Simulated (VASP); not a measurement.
# YbGe2Rh2 (I4/mmm) in VASP: a series of runs

The runs below take YbGe2Rh2 through single point, with r2SCAN.

All numbers are computed with VASP 6.6.1; they aren't measurements. Logs are shortened: lines on timing, memory, paths and dates and some standing lists are left out, and cuts for length are marked.

### Step 1. The cell of the first run

Symmetry: I4/mmm, No. 139, tetragonal system. Conventional cell: a = 4.126 Å, b = 4.126 Å, c = 10.287 Å, α = 90.00°, β = 90.00°, γ = 90.00°. Ge (site symmetry 4mm) has 4 Rh at 2.44 Å and 1 Ge at 2.56 Å and 4 Yb at 3.19 Å within 3.2 Å. Within 4.2 Å of Yb (site symmetry 4/mmm) lie 10 Ge at 3.19 to 3.87 Å and 8 Rh at 3.30 Å and 4 Yb at 4.13 Å. Within 3.3 Å of Rh (site symmetry -4m2) lie 4 Ge at 2.44 Å and 4 Rh at 2.92 Å and 4 Yb at 3.30 Å.

### Step 2. Single point, r2SCAN

File POSCAR:

```
YbGe2Rh2
1.0
    0.0000000000      4.1263549309      0.0000000000
    4.1263549309      0.0000000000      0.0000000000
    2.0631774655      2.0631774655     -5.1433399938
Ge Yb Rh
2 1 2
Direct
    0.3757855478      0.3757855478      0.2484289044
    0.6242144522      0.6242144522      0.7515710956
    0.0000000000      0.0000000000      0.0000000000
    0.7500000000      0.2500000000      0.5000000000
    0.2500000000      0.7500000000      0.5000000000
```

File INCAR.step1:

```
  PREC = Accurate
  ENCUT = 520
  ISMEAR = -1
  SIGMA = 0.1
  LREAL = F
  LASPH = T
  NELM = 80
  NBANDS = 49
  GGA = PE
  ALGO = Normal
  EDIFF = 1E-4
  LWAVE = T
  LCHARG = F
```

File INCAR.step2:

```
  PREC = Accurate
  ENCUT = 520
  EDIFF = 1E-6
  ISMEAR = -1
  SIGMA = 0.1
  LREAL = F
  LASPH = T
  NELM = 80
  ALGO = Normal
  ISIF = 2
  LWAVE = F
  LCHARG = F
  METAGGA = R2SCAN
  LMIXTAU = T
  NBANDS = 49
  ISTART = 1
```

File KPOINTS:

```
regular mesh
0
Gamma
  5 5 5
```

Potentials or basis: VASP PAW PBE potentials, release 64 (Ge_d, Yb, Rh_pv).

Started as:

```console
cat potpaw_PBE.64/Ge_d/POTCAR potpaw_PBE.64/Yb/POTCAR potpaw_PBE.64/Rh_pv/POTCAR > POTCAR
cp INCAR.step1 INCAR
mpirun -np 1 vasp_std > vasp.out
cp INCAR.step2 INCAR
mpirun -np 1 vasp_std > vasp.out
```

OUTCAR:

```text
PREC = Accurate
   ENCUT = 520
   EDIFF = 1E-6
   ISMEAR = -1
   LREAL = F
   LASPH = T
   NELM = 80
   ISIF = 2
   METAGGA = R2SCAN
   ISTART = 1

 ion  position               nearest neighbor table
   1  0.376  0.376  0.248-   5 2.44   4 2.44   4 2.44   5 2.44   2 2.56   3 3.19   3 3.19   3 3.19
                             3 3.19
   2  0.624  0.624  0.752-   5 2.44   4 2.44   4 2.44   5 2.44   1 2.56   3 3.19   3 3.19   3 3.19
                             3 3.19
   3  0.000  0.000  0.000-   2 3.19   1 3.19   2 3.19   1 3.19   1 3.19   2 3.19   2 3.19   1 3.19
                             4 3.30   5 3.30   5 3.30   4 3.30   5 3.30   4 3.30   5 3.30   4 3.30
   4  0.750  0.250  0.500-   1 2.44   2 2.44   2 2.44   1 2.44   5 2.92   5 2.92   5 2.92   5 2.92
                             3 3.30   3 3.30   3 3.30   3 3.30
   5  0.250  0.750  0.500-   1 2.44   2 2.44   2 2.44   1 2.44   4 2.92   4 2.92   4 2.92   4 2.92
                             3 3.30   3 3.30   3 3.30   3 3.30

  LATTYP: Found a body centered tetragonal cell.
 ALAT       =     4.1263549309
 C/A-ratio  =     2.4929217578

  Lattice vectors:

 A1 = (  -2.0631774655,   2.0631774654,   5.1433399938)
 A2 = (   2.0631774654,  -2.0631774655,   5.1433399938)
 A3 = (   2.0631774655,   2.0631774655,  -5.1433399938)

Analysis of symmetry for initial positions (statically):
=====================================================================
 Subroutine PRICEL returns:
 Original cell was already a primitive cell.

 Routine SETGRP: Setting up the symmetry group for a
 body centered tetragonal supercell.

 Subroutine GETGRP returns: Found 16 space group operations
 (whereof 16 operations were pure point group operations)
 out of a pool of 16 trial point group operations.

The static configuration has the point symmetry D_4h.

Analysis of symmetry for dynamics (positions and initial velocities):
=====================================================================
 Subroutine PRICEL returns:
 Original cell was already a primitive cell.

 Routine SETGRP: Setting up the symmetry group for a
 body centered tetragonal supercell.

 Subroutine GETGRP returns: Found 16 space group operations
 (whereof 16 operations were pure point group operations)
 out of a pool of 16 trial point group operations.

The dynamic configuration has the point symmetry D_4h.

 Subroutine INISYM returns: Found 16 space group operations
 (whereof 16 operations are pure point group operations),
 and found     1 'primitive' translations

----------------------------------------------------------------------------------------

                                     Primitive cell

  volume of cell :      87.5746

  direct lattice vectors                    reciprocal lattice vectors
     0.000000000  4.126354931  0.000000000     0.000000000  0.242344640  0.097213095
     4.126354931  0.000000000  0.000000000     0.242344640  0.000000000  0.097213095
     2.063177465  2.063177465 -5.143339994     0.000000000  0.000000000 -0.194426190

  length of vectors
     4.126354931  4.126354931  5.913319609     0.261115512  0.261115512  0.194426190

  position of ions in fractional coordinates (direct lattice)
     0.375785548  0.375785548  0.248428904
     0.624214452  0.624214452  0.751571096
     0.000000000  0.000000000  0.000000000
     0.750000000  0.250000000  0.500000000
     0.250000000  0.750000000  0.500000000

  ion indices of the primitive-cell ions
   primitive index   ion index
                 1           1
                 2           2
                 3           3
                 4           4
                 5           5

----------------------------------------------------------------------------------------

 KPOINTS: regular mesh

Automatic generation of k-mesh.
 Grid dimensions read from file:
 generate k-points for:    5    5    5

 Generating k-lattice:

  Cartesian coordinates                     Fractional coordinates (reciprocal lattice)
     0.000000000  0.048468928  0.019442619     0.200000000  0.000000000  0.000000000
     0.048468928  0.000000000  0.019442619     0.000000000  0.200000000  0.000000000
     0.000000000  0.000000000 -0.038885238     0.000000000  0.000000000  0.200000000

  Length of vectors
     0.052223102  0.052223102  0.038885238

  Shift w.r.t. Gamma in fractional coordinates (k-lattice)
     0.000000000  0.000000000  0.000000000

 Subroutine IBZKPT returns following result:
 ===========================================

 Found     18 irreducible k-points:

 Following reciprocal coordinates:
            Coordinates               Weight
  0.000000  0.000000  0.000000      1.000000
  0.200000  0.000000  0.000000      8.000000
  0.400000  0.000000  0.000000      8.000000
  0.200000  0.200000  0.000000      8.000000
  0.400000  0.200000  0.000000     16.000000
 -0.400000  0.200000 -0.000000     16.000000
[... 10 lines left out ...]
  0.000000  0.000000  0.400000      2.000000
 -0.200000  0.000000  0.400000      4.000000
   k-points           NKPTS =     18   k-points in BZ     NKDIM =     18   number of bands    NBANDS=     49
   number of dos      NEDOS =    301   number of ions     NIONS =      5
   total plane-waves  NPLWV =  49152
   dimension x,y,z NGX =    32 NGY =   32 NGZ =   48
   dimension x,y,z NGXF=    64 NGYF=   64 NGZF=   96
   ions per type =               2   1   2
   NGX,Y,Z   is equivalent  to a cutoff of  12.89, 12.89, 13.49 a.u.
   NGXF,Y,Z  is equivalent  to a cutoff of  25.78, 25.78, 26.99 a.u.
 SYSTEM =  unknown system
   PREC   = accura    normal or accurate (medium, high low for compatibility)
   ISTART =      1    job   : 0-new  1-cont  2-samecut
   ICHARG =      0    charge: 1-file 2-atom 10-const
   ISPIN  =      1    spin polarized calculation?
   LNONCOLLINEAR =      F non collinear calculations
   LSORBIT =      F    spin-orbit coupling
   LASPH  =      T    aspherical Exc in radial PAW
   ENCUT  =  520.0 eV  38.22 Ry    6.18 a.u.   7.67  7.67 10.99*2*pi/ulx,y,z
   NELM   =     80;   NELMIN=  2; NELMDL=  0     # of ELM steps
   EDIFF  = 0.1E-05   stopping-criterion for ELM
   LREAL  =      F    real-space projection
   EDIFFG = 0.1E-04   stopping-criterion for IOM
   NSW    =      0    number of steps for IOM
   IBRION =     -1    ionic relax: 0-MD 1-quasi-New 2-CG
   NFREE  =      0    steps in history (QN), initial steepest desc. (CG)
   ISIF   =      2    stress and relaxation
   ISYM   =      2    0-nonsym 1-usesym 2-fastsym
   POTIM  = 0.5000    time-step for ionic-motion
   TEBEG  =    0.0;   TEEND  =   0.0 temperature during run
   PSTRESS=    0.0 pullay stress
   NELECT =      82.0000    total number of electrons
   NUPDOWN=      -1.0000    fix difference up-down
   EMIN   =  10.00;   EMAX   =-10.00  energy-range for DOS
   EFERMI =   0.00;   METHOD = LEGACY
   ISMEAR =    -1;   SIGMA  =   0.10  broadening in eV -4-tet -1-fermi 0-gaus
   EFERMI_NEDOS =   21; number of points for ismear=-14 and -15
   IALGO  =     38    algorithm
   IMIX   =      4    mixing-type and parameters
     AMIX     =   0.40;   BMIX     =  1.00
     AMIX_MAG =   1.60;   BMIX_MAG =  1.00
  volume/ion in A,a.u.               =      17.51       118.20
  Fermi-wavevector in a.u.,A,eV,Ry     =   1.601597  3.026580 34.900492  2.565114
  Thomas-Fermi vector in A             =   2.698551
   LORBIT       =      0    0 simple, 1 ext, 2 COOP (PROOUT), +10 PAW based schemes
   METAGGA = R2SCAN    functional components
   LHFCALC =     F    Hartree Fock is set to
   AEXX    =    0.0000 exact exchange contribution
   IVDW    =     0    specifies the selected vdW correction
   LEPSILON=     F    determine dielectric tensor
   LRPA    =     F    only Hartree local field effects (RPA)
 non-spin polarized calculation
  energy-cutoff  :      520.00
  volume of cell :       87.57
 maximum number of plane-waves:      2376
   NGX = 15   NGY = 15   NGZ = 21

 number of electron      81.9999990 magnetization

 Free energy of the ion-electron system (eV)
  ---------------------------------------------------
  ext. energy  EPLUGINS =         0.00000000
  ---------------------------------------------------
  free energy    TOTEN  =      -116.17801213 eV

  energy without entropy =     -116.03490366  energy(sigma->0) =     -116.10645789

 E-fermi :   7.3897     XC(G=0): -13.2065

 val. band max:        7.3149303103   @ k =  -0.2000   0.2000   0.0000
 cond. band min:       7.4079066290   @ k =   0.0000   0.0000   0.4000
 fundamental gap:      0.0929763187
 Fermi energy:         7.3896759190

 k-point     1 :       0.0000    0.0000    0.0000
  band No.  band energies     occupation
      1     -45.8833      2.00000
      2     -40.7302      2.00000
      3     -40.7302      2.00000
      4     -40.5565      2.00000
      5     -40.5565      2.00000
      6     -40.5416      2.00000
[... 41 lines left out ...]
     48      12.8318      0.00000
     49      13.8466      0.00000

 k-point     2 :       0.2000    0.0000    0.0000
  band No.  band energies     occupation
      1     -45.8829      2.00000
      2     -40.7150      2.00000
      3     -40.7138      2.00000
      4     -40.5744      2.00000
      5     -40.5732      2.00000
      6     -40.5375      2.00000
[... 41 lines left out ...]
     48      13.1601      0.00000
     49      13.5369      0.00000

 k-point     3 :       0.4000    0.0000    0.0000
  band No.  band energies     occupation
      1     -45.8822      2.00000
      2     -40.6737      2.00000
      3     -40.6706      2.00000
      4     -40.6200      2.00000
      5     -40.6169      2.00000
      6     -40.5270      2.00000
[... 41 lines left out ...]
     48      12.4416      0.00000
     49      13.5129      0.00000

 k-point     4 :       0.2000    0.2000    0.0000
  band No.  band energies     occupation
      1     -45.8825      2.00000
      2     -40.7382      2.00000
      3     -40.6648      2.00000
      4     -40.6250      2.00000
      5     -40.5506      2.00000
      6     -40.5341      2.00000
[... 665 lines left out ...]
     48      12.1286      0.00000
     49      13.2399      0.00000

 k-point    17 :       0.0000    0.0000    0.4000
  band No.  band energies     occupation
      1     -45.8834      2.00000
      2     -40.7302      2.00000
      3     -40.7302      2.00000
      4     -40.5565      2.00000
      5     -40.5565      2.00000
      6     -40.5412      2.00000
[... 41 lines left out ...]
     48      11.7040      0.00000
     49      13.1759      0.00000

 k-point    18 :      -0.2000    0.0000    0.4000
  band No.  band energies     occupation
      1     -45.8830      2.00000
      2     -40.7150      2.00000
      3     -40.7138      2.00000
      4     -40.5744      2.00000
      5     -40.5732      2.00000
      6     -40.5372      2.00000
[... 41 lines left out ...]
     48      12.0615      0.00000
     49      12.7924      0.00000

------------------------ aborting loop because EDIFF is reached ----------------------------------------

  FORCE on cell =-STRESS in cart. coord.  units (eV):
  Direction    XX          YY          ZZ          XY          YZ          ZX
  --------------------------------------------------------------------------------------
  -------------------------------------------------------------------------------------
  Total        0.1130552      0.1130552      0.0665406      0.0000000     -0.0000000     -0.0000000
  in kB        2.0683445      2.0683445      1.2173591      0.0000000     -0.0000000     -0.0000000
  external PRESSURE =       1.7846827 kB  Pullay stress =       0.0000000 kB

 VOLUME and BASIS-vectors are now :
 -----------------------------------------------------------------------------
  energy-cutoff  :      520.00
  volume of cell :       87.57
      direct lattice vectors                 reciprocal lattice vectors
     0.000000000  4.126354931  0.000000000     0.000000000  0.242344640  0.097213095
     4.126354931  0.000000000  0.000000000     0.242344640  0.000000000  0.097213095
     2.063177465  2.063177465 -5.143339994     0.000000000  0.000000000 -0.194426190

 POSITION                                       TOTAL-FORCE (eV/Angst)
 -----------------------------------------------------------------------------------
      2.06318      2.06318     -1.27775        -0.000000     -0.000000      0.044036
      4.12635      4.12635     -3.86559         0.000000      0.000000     -0.044036
      0.00000      0.00000      0.00000         0.000000      0.000000     -0.000000
      2.06318      4.12635     -2.57167        -0.000000     -0.000000      0.000000
      4.12635      2.06318     -2.57167         0.000000      0.000000     -0.000000
 -----------------------------------------------------------------------------------
    total drift:                               -0.000000     -0.000000      0.000000

  FREE ENERGIE OF THE ION-ELECTRON SYSTEM (eV)
  ---------------------------------------------------
  free  energy   TOTEN  =      -116.1780121283 eV

  energy  without entropy=     -116.0349036570  energy(sigma->0) =     -116.10645789
```

It took 3.7 min on 1 thread of Intel Xeon 6975P-C (Granite Rapids), shared host; peak memory 0.28 GiB.

What came out:

```
Free energy            : -116.1780 eV
Pressure               : 0.2 GPa
Largest force          : 0.044 eV/Å
Band gap on the k mesh : zero (bands 41 and 42 overlap by 0.99 eV)
```

Forces in eV/Å, atoms in the order of the input:
```
Ge   0.000  0.000  0.044
Ge   0.000  0.000 -0.044
Yb   0.000  0.000  0.000
Rh   0.000  0.000  0.000
Rh   0.000  0.000  0.000
```

Stress tensor (GPa, compression positive):
```
0.21 0.00 0.00
0.00 0.21 0.00
0.00 0.00 0.12
```

Caveat: the PAW data sets were made with another functional, which shifts forces and pressure a little; spin-orbit coupling is left out, which moves the levels of the heavy elements.

### Step 3. Single point, r2SCAN

File POSCAR:

```
YbGe2Rh2
1.0
    0.0000000000      4.1201385233      0.0000000000
    4.1201385233      0.0000000000      0.0000000000
    2.0600692616      2.0600692616     -5.1568320764
Ge Yb Rh
2 1 2
Direct
    0.3760002705      0.3760002705      0.2479994589
    0.6239997295      0.6239997295      0.7520005411
    0.0000000000      0.0000000000      0.0000000000
    0.7500000000      0.2500000000      0.5000000000
    0.2500000000      0.7500000000      0.5000000000
```

File INCAR.step1:

```
PREC = Accurate ; ENCUT = 520
ISMEAR = -1 ; SIGMA = 0.1
LREAL = F ; LASPH = T
NELM = 100 ; NBANDS = 49
GGA = PE ; ALGO = Normal
EDIFF = 1E-4 ; LWAVE = T
LCHARG = F
```

File INCAR.step2:

```
PREC = Accurate ; ENCUT = 520
EDIFF = 1E-6 ; ISMEAR = -1
SIGMA = 0.1 ; LREAL = F
LASPH = T ; NELM = 100
ALGO = Normal ; ISIF = 2
LWAVE = F ; LCHARG = F
METAGGA = R2SCAN ; LMIXTAU = T
NBANDS = 49 ; ISTART = 1
```

File KPOINTS:

```
regular mesh
0
Gamma
  8 8 8
```

Potentials or basis: VASP PAW PBE potentials, release 64 (Ge_d, Yb, Rh_pv).

Started as:

```console
cat potpaw_PBE.64/Ge_d/POTCAR potpaw_PBE.64/Yb/POTCAR potpaw_PBE.64/Rh_pv/POTCAR > POTCAR
cp INCAR.step1 INCAR
mpirun -np 1 vasp_std > vasp.out
cp INCAR.step2 INCAR
mpirun -np 1 vasp_std > vasp.out
```

Wall time 35 min (1 thread of Intel Xeon 6975P-C (Granite Rapids), shared host); peak memory 0.44 GiB.

It converged, with:

```yaml
Free_energy: -116.1862 eV
Pressure: 0.7 GPa
Largest_force: 0.053 eV/Å
Band_gap_on_the_k_mesh: zero (bands 41 and 42 overlap by 1.05 eV)
```

Forces in eV/Å, atoms in the order of the input:
```
Ge   0.000  0.000  0.053
Ge   0.000  0.000 -0.053
Yb   0.000  0.000  0.000
Rh   0.000  0.000  0.000
Rh   0.000  0.000  0.000
```

Stress tensor (GPa, compression positive):
```
0.86 0.00 0.00
0.00 0.86 0.00
0.00 0.00 0.47
```

Levels at points of the mesh, in eV from the Fermi level:
| k point | band 39 | band 40 | band 41 | band 42 | band 43 | band 44 |
| --- | --- | --- | --- | --- | --- | --- |
| (0.00, 0.00, 0.00) | -0.44 | -0.44 | -0.38 | 0.03 | 0.65 | 2.67 |
| (0.50, 0.00, 0.00) | -0.46 | -0.43 | -0.37 | 0.61 | 2.32 | 2.59 |
| (0.50, 0.50, 0.00) | -0.47 | -0.47 | -0.45 | -0.42 | 0.51 | 0.87 |
| (0.00, 0.00, 0.50) | -0.13 | -0.13 | 0.03 | 0.61 | 2.14 | 3.42 |

Caveat: the PAW data sets were made with another functional, which shifts forces and pressure a little; spin-orbit coupling is left out, which moves the levels of the heavy elements. Spin polarisation is off, so any magnetic state and its effect on volume and gap are missing.

The gap in the log of VASP goes by the Fermi energy; the results here count the filled bands.